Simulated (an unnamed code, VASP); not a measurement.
# AlAs in two plane-wave programs, part 2 of 2

One calculation is typed for both programs; each brings its own data sets. How far apart do they land? The cell is taken from a series of runs on this material, whose earlier steps may have relaxed, scaled, displaced or heated it; both programs get it as it stands.

VASP 6.6.1 and the unnamed code.

So far: The starting structure; VASP: zone-centre phonons, PBE, pair 1.

### Step 3. The unnamed code: zone-centre phonons, PBE, pair 1

Level of this step: the unnamed code beside VASP: Kohn-Sham DFT, plane waves, PBE (unnamed code).

The unnamed code runs on its PAW soft_1 files.

The same cell, functional and mesh now go to the unnamed code, which takes its cutoff from its data sets.

input.yaml

```yaml
crystal:
  lattice:
    - [0.0, 2.844797096, 2.844797096]
    - [2.844797096, 0.0, 2.844797096]
    - [2.844797096, 2.844797096, 0.0]
  atoms:
    - { symbol: Al, position: [0.0, 0.0, 0.0] }
    - { symbol: As, position: [0.75, 0.75, 0.75] }
kpoints:
  mp_grid: { grid: [12, 12, 12] }
hamiltonian:
  xc: pbe
  pseudopotentials: { kind: paw, paw: { folder: soft_1 } }
scf:
  occupations: { method: fixed }
output:
  eigenvalues: true
phonons:
  method: dfpt
  dielectric: true
  rigid_motions: translations
```

Started as:

```bash
dft run input.yaml --threads 4 --pin off --max-ram 10240MiB --backend cpu --events-out ev --progress --plain --runs-dir out
```

Numbers of over 12 decimals in the logs are rounded to 6 here.

What it wrote:

```text
Engine: dft, aarch64-unknown-linux-gnu
Pseudopotentials: kind: paw
Pseudopotential: Al, paw, valence charge 3, recommended cutoff 420 eV (normal), soft_1/Al.paw
Pseudopotential: As, paw, valence charge 15, recommended cutoff 420 eV (normal), soft_1/As.paw
Functional definition: PBE
  parameter kappa = 0.804
  parameter beta = 0.066725
  exchange = pbe_x(kappa = kappa, mu = beta*pi^2/3)
  correlation = pbe_c(beta = beta)
Crystal: 2 atoms, lattice volume = 46.045 Å³
Basis set: ecut = 420 eV, 893 PW (Γ), exchange–correlation on 54×54×54 points (8 copies of the dense FFT grid, shifted against one another)
Bands: 13, of which v1, the nominal top of the filled ones, is band 9 counted from 1 (8 counted from 0)
Symmetry: 24 space group operations
k-points: 280 of 1728 (irreducible under 4 space group operations, time reversal used)
Non-local potential: Al, projectors of the file, l = 0: 2, l = 1: 2, l = 2: 1
Non-local potential: As, projectors of the file, l = 0: 2, l = 1: 2, l = 2: 3, l = 3: 1
PAW form: soft (Blöchl's): semilocal exchange-correlation on the pseudo side does not see the compensation charge
PAW one-centre angular grid: Al, 110 points (default); XC on 64 Gauss nodes
PAW one-centre angular grid: As, 590 points (default); XC on 64 Gauss nodes
Initial density: superposition of atomic densities (chi_scale 0.1, normalization cell, long waves kept (reshape's long-wave potential 0.00 eV rms))
Initial wavefunctions: pseudopotential atomic-orbital guess
Functional: x = pbe(κ = 0.804, μ = 0.219515), c = pbe(β = 0.066725)
SCF iter   1: F=—  HF=-5394.744603 eV  |F-HF|=—  |Δ(HF+E_count)|=         —  Δρ=3.59e-2  dr2=6.67e-1  ethr=3.10e-3  ⟨swp⟩=4.6  Hψ=18701  notcnv=0  defer=479
preconditioner: auto → none  [insulator: Δε(μ)=1.827 eV  Ē_g=10.017 eV  n_scr=14 (ndim 8)  ℏωp=15.5 eV  f_vac=0.000  ε∞_Penn≈3.4]
SCF iter   2: F=—  HF=-5394.631272 eV  |F-HF|=—  |Δ(HF+E_count)|=   1.13e-1  Δρ=1.65e-2  dr2=9.30e-2  ethr=3.10e-3  ⟨swp⟩=2.1  Hψ=6601  notcnv=0  defer=507
SCF iter   3: F=—  HF=-5394.622918 eV  |F-HF|=—  |Δ(HF+E_count)|=   8.35e-3  Δρ=4.23e-3  dr2=9.57e-3  ethr=5.17e-4  ⟨swp⟩=3.0  Hψ=6767  notcnv=0  defer=513
SCF iter   4: F=—  HF=-5394.620196 eV  |F-HF|=—  |Δ(HF+E_count)|=   2.72e-3  Δρ=8.00e-4  dr2=1.54e-4  ethr=5.32e-5  ⟨swp⟩=2.0  Hψ=6734  notcnv=0  defer=548
SCF iter   5: F=—  HF=-5394.620243 eV  |F-HF|=—  |Δ(HF+E_count)|=   4.75e-5  Δρ=1.99e-4  dr2=7.19e-6  ethr=8.58e-7  ⟨swp⟩=2.2  Hψ=4986  notcnv=0  defer=548
SCF iter   6: F=—  HF=-5394.620250 eV  |F-HF|=—  |Δ(HF+E_count)|=   6.69e-6  Δρ=2.27e-5  dr2=1.22e-7  ethr=3.99e-8  ⟨swp⟩=2.1  Hψ=4483  notcnv=0
SCF iter   7: F=—  HF=-5394.620250 eV  |F-HF|=—  |Δ(HF+E_count)|=   2.62e-8  Δρ=1.66e-6  dr2=1.51e-9  ethr=6.78e-10  ⟨swp⟩=2.0  Hψ=6160  notcnv=0
SCF iter   8: F=-5394.620250 eV  HF=-5394.620250 eV  |F-HF|=2.18e-11  |Δ(HF+E_count)|=   1.56e-9  Δρ=1.84e-7  dr2=1.42e-11  ethr=1.00e-12  ⟨swp⟩=8.1  Hψ=22119  notcnv=0
SCF 1 converged in 8 iterations: F = -5394.620250 eV  dr2 = 1.42e-11
  greatest PAW one-centre occupation: 0.999 electrons in one spin orbital (limit 2), on the As atom at site 1 (counted from 0), in its partial waves of l = 2
NSCF: frozen V_eff on 1 k-points
DFPT response loops at Γ: preconditioner auto → none (the input reference at scf.mixing.eps_inf says where Resta's filter doesn't serve); β = 0.50; Broyden in place of MSR1
── the response to a field inside a basis, on 12×12×12 k-points: an SCF that follows is theirs, and a resumed run solves both again ──
Bands: 10, of which v1, the nominal top of the filled ones, is band 9 counted from 1 (8 counted from 0)
k-points: 182 of 1728 (irreducible under 6 space group operations, time reversal used)
Initial density: handed on by an earlier stage of this run
Initial wavefunctions: pseudopotential atomic-orbital guess (no wavefunctions were taken with the density)
Eigensolver: Dense (182 Hₖ)
SCF iter   1: F=—  HF=-5394.618721 eV  |F-HF|=—  |Δ(HF+E_count)|=         —  Δρ=6.27e-5  dr2=7.06e-7  ethr=1.00e-1
preconditioner: auto → none  [insulator: Δε(μ)=1.563 eV  Ē_g=7.649 eV  n_scr=14 (ndim 8)  ℏωp=15.5 eV  f_vac=0.005  ε∞_Penn≈5.1]
SCF iter   2: F=—  HF=-5394.618721 eV  |F-HF|=—  |Δ(HF+E_count)|=   6.06e-7  Δρ=3.48e-5  dr2=2.41e-7  ethr=3.92e-9
SCF iter   3: F=-5394.618721 eV  HF=-5394.618721 eV  |F-HF|=1.42e-8  |Δ(HF+E_count)|=   3.04e-7  Δρ=7.73e-6  dr2=2.33e-8  ethr=1.34e-9
SCF 1 converged in 3 iterations: F = -5394.618721 eV  dr2 = 2.33e-8
DFPT response loops at Γ: mixed as the last ones told, above
WARN: field response: ε∞ stands inside a basis, on 12×12×12 points; the force constants stand on the 12×12×12 k-mesh, whose period is 13.70 times the interband length at k = (0.0000, 0.0000, 0.0000), direct gap 1.937 eV, under 14: take them and everything formed from them as unconverged, and compare with a denser kpoints.mp_grid
SCF converged after 8 iterations
Free energy (F): -5394.620250 eV
Harris-Foulkes:  -5394.620250 eV  (|F-HF|=2.18e-11)
Internal energy: -5394.620250 eV  (E = F + TS)
E sigma→0 (E₀):  -5394.620250 eV
Fermi energy:    5.947242 eV
--- Per-component energies (eV) ---
  E_band       = -273.671723
  E_kinetic    = 120.523582
  E_local      = -2391.648216  (includes V_loc(G=0)·N_el)
  E_nonlocal   = -383.199393
  E_hartree    = 1299.803569
  E_xc         = -108.159650
  E_vxc        = -103.004917  (∫ρ·V_xc dr)
  E_paw        = -2482.974378  (= ΣΔE_a)
  E_vpaw       = -115.950153  (= ΣTr[D̂ρ^β])
  E_aug_tail   = -0.000007  (compensation charges beyond the density's cutoff)
  E_ewald      = -1448.965758
  E_smearing   = -0.000000  (= −TS)
  E_closure    = 0.000000  (closes the sum)
  Σ components = -5394.620250   (vs F -5394.620250, Δ=0.00e0)
--- Band table (eV; the first three rows and the last of 280) ---
  k-point 0: bands = [... 5 lower, -5.8299, 5.9472, 5.9472, 5.9472, 7.8838, 10.2251, 10.2251, 10.2251]
  k-point 1: bands = [... 5 lower, -5.7629, 5.1644, 5.8724, 5.8724, 8.4218, 10.3334, 10.3601, 10.3601]
  k-point 2: bands = [... 5 lower, -5.5679, 3.8649, 5.6897, 5.6897, 8.6995, 10.6545, 10.6545, 11.0806]
  k-point 279: bands = [... 5 lower, -3.8876, 0.9128, 2.8371, 3.1854, 10.2709, 11.5193, 11.6071, 11.9969]
--- Phonons (Γ-DFPT): 2 representative perturbations + reference, on 280 of 1728 k-points (Σ response iterations 7) ---
  k mesh reduced under 4 symmetry operations, with k and −k counted as one. Each operation leaves every solved perturbation unchanged. A smaller set is not considered because the run solves the response to a homogeneous field
  ASR residual: 1.097e-4 → 0.000e0 eV/Å²; symmetrization residual: 1.386e-6 eV/Å²
  ASR residual per site (eV/Å²): 5.79e-6 1.10e-4
  Γ frequencies (cm⁻¹): 0.00 0.00 0.00 353.49 353.49 353.49
  ε∞ (high-frequency dielectric tensor):
        9.364698     0.000000     0.000000
        0.000000     9.364698     0.000000
        0.000000     0.000000     9.364698
  ε⁰ (static dielectric tensor: ions relaxed, cell fixed):
       11.352056     0.000000     0.000000
        0.000000    11.352056     0.000000
        0.000000     0.000000    11.352056
  ε⁰ − ε∞ (ionic part):
        1.987358    -0.000000     0.000000
       -0.000000     1.987358     0.000000
        0.000000     0.000000     1.987358
  softest optical mode at Γ: 353.49 cm⁻¹; the repairs (sum rule, projections) moved no ω² at Γ by more than (0.69 cm⁻¹)²
  Born effective charges Z* (e; rows j = field, columns β = displacement):
    site 0:
         2.14703   -0.00000   -0.00000
        -0.00000    2.14703    0.00000
         0.00000    0.00000    2.14703
    site 1:
        -2.14703    0.00000    0.00000
         0.00000   -2.14703   -0.00000
        -0.00000   -0.00000   -2.14703
  Z* charge neutrality: 1.880e-4 e pre-enforcement
  solved inside a basis spanned on kpoints, on 12×12×12 k-points, its susceptibility summed on 16×16×16: ε∞ is read to err by 2.7e-2, Z* by 1.6e-2 e (field_mesh: kpoints solves on kpoints); Z* is corrected for what the basis lacks
  optical modes at Γ without the LO–TO term, one row a degenerate level:
      ω (cm⁻¹)  modes    IR ((D/Å)²/amu)
        353.49      3            16.0832
  optical modes at Γ + LO–TO along q̂ = [1.0000, 0.0000, 0.0000]:
      ω (cm⁻¹)  modes    IR ((D/Å)²/amu)
        353.49      2            10.7221
        389.19      1             5.3611
  optical modes at Γ + LO–TO along q̂ = [0.0000, 1.0000, 0.0000]:
      ω (cm⁻¹)  modes    IR ((D/Å)²/amu)
        353.49      2            10.7221
        389.19      1             5.3611
  optical modes at Γ + LO–TO along q̂ = [0.0000, 0.0000, 1.0000]:
      ω (cm⁻¹)  modes    IR ((D/Å)²/amu)
        353.49      2            10.7221
        389.19      1             5.3611
```

It took 36 s on 4 threads of Arm Neoverse V1, shared host; peak memory 0.86 GiB.

### Step 4. Comparison

Known differences besides the potentials themselves: fixed occupations in the unnamed code, narrow Gaussian smearing in VASP; VASP's response is taken on the typed mesh, the unnamed code refines its own for the field response alone; the data sets hold 18 valence electrons in the unnamed code (on its PAW soft_1 files) and 8 in VASP; the cutoff is 420 eV in the unnamed code and 500 eV in VASP. Total energies have different zeros and are not compared.

The two programs side by side:

| quantity | unnamed code | VASP | difference |
| --- | --- | --- | --- |
| ε∞ xx | 9.36 | 9.43 | -0.72 % |
| ε∞ yy | 9.36 | 9.43 | -0.72 % |
| ε∞ zz | 9.36 | 9.43 | -0.72 % |
| Born charge of Al1 (mean of the diagonal) (e) | 2.15 | 2.13 | +0.01 |
| Born charge of As2 (mean of the diagonal) (e) | -2.15 | -2.13 | -0.01 |
| optical mode 1 to 3 (cm⁻¹) | 353.5 | 355.0 | -0.41 % |

Modes are paired by rising frequency, not by their patterns, so a pair may set unlike modes beside each other; they are those without the splitting of longitudinal modes.

### Step 5. The unnamed code: zone-centre phonons, PBE, pair 2

Second derivatives magnify differences that forces hide, and they need a tight electronic threshold. The cell compared in this pair holds 46.51 Å³, against 46.05 Å³ for the pair before.

The cell is taken from a series of runs on this material, whose earlier steps may have relaxed, scaled, displaced or heated it; both programs get it as it stands.

input.yaml, the sections that differ from step 3:

```yaml
crystal:
  lattice:
    - [0.0, 2.8544405497, 2.8544405497]
    - [2.8544405497, 0.0, 2.8544405497]
    - [2.8544405497, 2.8544405497, 0.0]
  atoms:
    - { symbol: Al, position: [0.0, 0.0, 0.0] }
    - { symbol: As, position: [0.75, 0.75, 0.75] }
# kpoints, hamiltonian, scf, output, phonons: as in step 3
```

What it wrote:

```text
[...]
Crystal: 2 atoms, lattice volume = 46.515 Å³
Basis set: ecut = 420 eV, 941 PW (Γ), exchange–correlation on 54×54×54 points (8 copies of the dense FFT grid, shifted against one another)
Bands: 13, of which v1, the nominal top of the filled ones, is band 9 counted from 1 (8 counted from 0)
Symmetry: 24 space group operations
k-points: 280 of 1728 (irreducible under 4 space group operations, time reversal used)
[...]
optical modes at Γ + LO–TO along q̂ = [1.0000, 0.0000, 0.0000]:
      ω (cm⁻¹)  modes    IR ((D/Å)²/amu)
[...]
optical modes at Γ + LO–TO along q̂ = [0.0000, 1.0000, 0.0000]:
      ω (cm⁻¹)  modes    IR ((D/Å)²/amu)
        349.40      2            10.7969
        385.15      1             5.3985
  optical modes at Γ + LO–TO along q̂ = [0.0000, 0.0000, 1.0000]:
      ω (cm⁻¹)  modes    IR ((D/Å)²/amu)
        349.40      2            10.7969
        385.15      1             5.3985
[key lines of the parts left out:]
SCF converged after 8 iterations
Free energy (F): -5394.623345 eV
Fermi energy:    5.840774 eV
```

The job ended after 36 s (4 threads of Arm Neoverse V1, shared host; peak memory 0.86 GiB).

### Step 6. VASP: zone-centre phonons, PBE, pair 2

The same cell, functional and mesh now go to VASP, with its own data sets.

INCAR

```
SYSTEM = AlAs
PREC = Accurate
ENCUT = 500
EDIFF = 1E-08
NELM = 120
ISMEAR = 0
SIGMA = 0.01
LREAL = .FALSE.
ALGO = Normal
GGA = PE
NBANDS = 10
LORBIT = 11
LWAVE = .FALSE.
LCHARG = .FALSE.
ISIF = 2
IBRION = 8
LEPSILON = .TRUE.
LASPH = .TRUE.
GGA_COMPAT = .FALSE.
EFERMI = MIDGAP
KPAR = 2
```

POSCAR

```
AlAs
1.0
    0.0000000000      2.8544405497      2.8544405497
    2.8544405497      0.0000000000      2.8544405497
    2.8544405497      2.8544405497      0.0000000000
Al As
1 1
Direct
    0.0000000000      0.0000000000      0.0000000000
    0.7500000000      0.7500000000      0.7500000000
```

KPOINTS

```
Automatic mesh
0
Gamma
12 12 12
0 0 0
```

The projector-augmented-wave data sets are Al and As (PBE family, release 64).

Started as:

```bash
mpirun -np 2 vasp_std
```

What it wrote:

```text
[... set-up lines as in an earlier step ...]
 entering main loop
       N       E                     dE             d eps       ncg     rms          rms(c)
DAV:   1     0.140375607739E+02    0.14038E+02   -0.28806E+03  1440   0.576E+02
DAV:   2    -0.868990515632E+01   -0.22727E+02   -0.21739E+02  1840   0.877E+01
DAV:   3    -0.959840089462E+01   -0.90850E+00   -0.90738E+00  1882   0.189E+01
DAV:   4    -0.960440277845E+01   -0.60019E-02   -0.60015E-02  1672   0.176E+00
[...]
DAV:  12    -0.938808658680E+01    0.53984E-07   -0.15386E-06  1592   0.718E-03    0.281E-03
DAV:  13    -0.938808669065E+01   -0.10385E-06   -0.70026E-07  1618   0.377E-03    0.150E-03
DAV:  14    -0.938808668078E+01    0.98684E-08   -0.33515E-08  1664   0.985E-04
   1 F= -.93880867E+01 E0= -.93880867E+01  d E =0.000000E+00
 Linear response reoptimize wavefunctions to high precision
DAV:   1    -0.938808668870E+01   -0.79164E-08   -0.45903E-09  1690   0.320E-04
DAV:   2    -0.938808668870E+01   -0.59686E-11   -0.43025E-11   810   0.499E-05
 Linear response G [H, r] |phi>, progress :
  Direction:   1
[...]
RMM:  11    -0.579937203607E-02   -0.69466E-08   -0.81814E-09 10275   0.842E-06    0.895E-07
 first order change of Fermi-energy   0.91695E+00
 force on displaced ion       1 direction 1 :  -8.981  -0.000  -0.000
 Born effective charge ion    1 direction 1 :   2.136   0.000   0.000
 Linear response progress:
  Degree of freedom:   2/  2
       N       E                     dE             d eps       ncg     rms          rms(c)
RMM:   1    -0.446903493252E-01   -0.44690E-01    0.87339E-02 12773   0.116E+00
RMM:   2    -0.448356148872E-01   -0.14527E-03   -0.96842E-04  8921   0.193E-01    0.842E-02
RMM:   3    -0.450303791179E-01   -0.19476E-03   -0.88311E-05  9220   0.407E-02    0.489E-02
RMM:   4    -0.454854696234E-01   -0.45509E-03   -0.73017E-05  9072   0.384E-02    0.617E-03
[...]
RMM:   9    -0.454698190431E-01   -0.19059E-06   -0.47292E-09  9686   0.796E-05    0.951E-06
RMM:  10    -0.454698413166E-01   -0.22273E-07    0.57709E-09 10315   0.206E-05    0.534E-06
RMM:  11    -0.454698497964E-01   -0.84799E-08    0.25537E-09  9870   0.142E-05    0.826E-07
 first order change of Fermi-energy  -0.91670E+00
 force on displaced ion       2 direction 1 :  -8.978   0.000   0.000
 Born effective charge ion    2 direction 1 :  -2.142   0.000   0.000
 Born effective charges drift removed
 Linear response finished
```

Parts of OUTCAR (step 6):

```text
  Total        0.2521078      0.2521078      0.2521078      0.0000000      0.0000000      0.0000000
  in kB        8.6836799      8.6836799      8.6836799      0.0000000      0.0000000      0.0000000
  external PRESSURE =       8.6836799 kB  Pullay stress =       0.0000000 kB

 POSITION                                       TOTAL-FORCE (eV/Angst)
 -----------------------------------------------------------------------------------
      0.00000      0.00000      0.00000         0.000000     -0.000000      0.000000
      4.28166      4.28166      4.28166        -0.000000      0.000000     -0.000000
 -----------------------------------------------------------------------------------
    total drift:                                0.000000      0.000000      0.000000

 MACROSCOPIC STATIC DIELECTRIC TENSOR (including local field effects in DFT)
 ------------------------------------------------------
           9.499570     0.000000    -0.000000
           0.000000     9.499570     0.000000
           0.000000     0.000000     9.499570
 ------------------------------------------------------

 MACROSCOPIC STATIC DIELECTRIC TENSOR IONIC CONTRIBUTION
 ------------------------------------------------------
           1.985005    -0.000000     0.000000
          -0.000000     1.985005     0.000000
           0.000000     0.000000     1.985005
 ------------------------------------------------------

[... 1 part as in an earlier step ...]

[... 1 further part left out ...]
```

### Step 7. Side by side

What differs besides the data sets and the points named for the pairs above, as far as they apply: the data sets hold 18 valence electrons in the unnamed code (on its PAW soft_1 files) and 8 in VASP. Total energies have different zeros and are not compared.

Both answers:

| quantity | unnamed code | VASP | difference |
| --- | --- | --- | --- |
| ε∞ xx | 9.43 | 9.50 | -0.76 % |
| ε∞ yy | 9.43 | 9.50 | -0.76 % |
| ε∞ zz | 9.43 | 9.50 | -0.76 % |
| Born charge of Al1 (mean of the diagonal) (e) | 2.15 | 2.14 | +0.01 |
| Born charge of As2 (mean of the diagonal) (e) | -2.15 | -2.14 | -0.01 |
| optical mode 1 to 3 (cm⁻¹) | 349.4 | 350.9 | -0.42 % |

Modes are paired by rising frequency, not by their patterns, so a pair may set unlike modes beside each other; they are those without the splitting of longitudinal modes.

### Step 8. What came out

```json
{"r.m.s. difference of the optical zone-centre modes, each program's sorted by frequency (zone-centre phonons, PBE, pair 1)": "1.5 cm⁻¹", "difference in ε∞ xx (zone-centre phonons, PBE, pair 1)": "-0.7 %", "r.m.s. difference of the optical zone-centre modes, each program's sorted by frequency (zone-centre phonons, PBE, pair 2)": "1.5 cm⁻¹", "difference in ε∞ xx (zone-centre phonons, PBE, pair 2)": "-0.8 %"}
```

What this shows: The r.m.s. difference of the optical zone-centre modes, each program's sorted by frequency is 1.5 cm⁻¹ (zone-centre phonons, PBE, pair 1). The data sets hold unlike numbers of valence electrons (18 in the unnamed code and 8 in VASP), so part of the differences may come from the potentials. Among the rows given in per cent, the largest difference of the zone-centre phonons, PBE, pair 1 pair is in ε∞ xx, -0.7 %. Among the rows given in per cent, the largest difference of the zone-centre phonons, PBE, pair 2 pair is in ε∞ xx, -0.8 %. How closely two codes agree says nothing of how well the functional describes the real material.

[Lines on the potential files, build, host, timing and source positions are cut from VASP's logs without a mark.]

[Logs are printed without paths, hosts, clocks, repeated set-up lines and the standing remarks that a program may print on its own settings, such as how far it seeks lower states.]

[Hosts, paths, dates, database ids (printed as entryN), source tags and the programs' standing remarks are cut or masked in the printed files.]

[VASP runs that did not converge can be left out without a line of their own.]
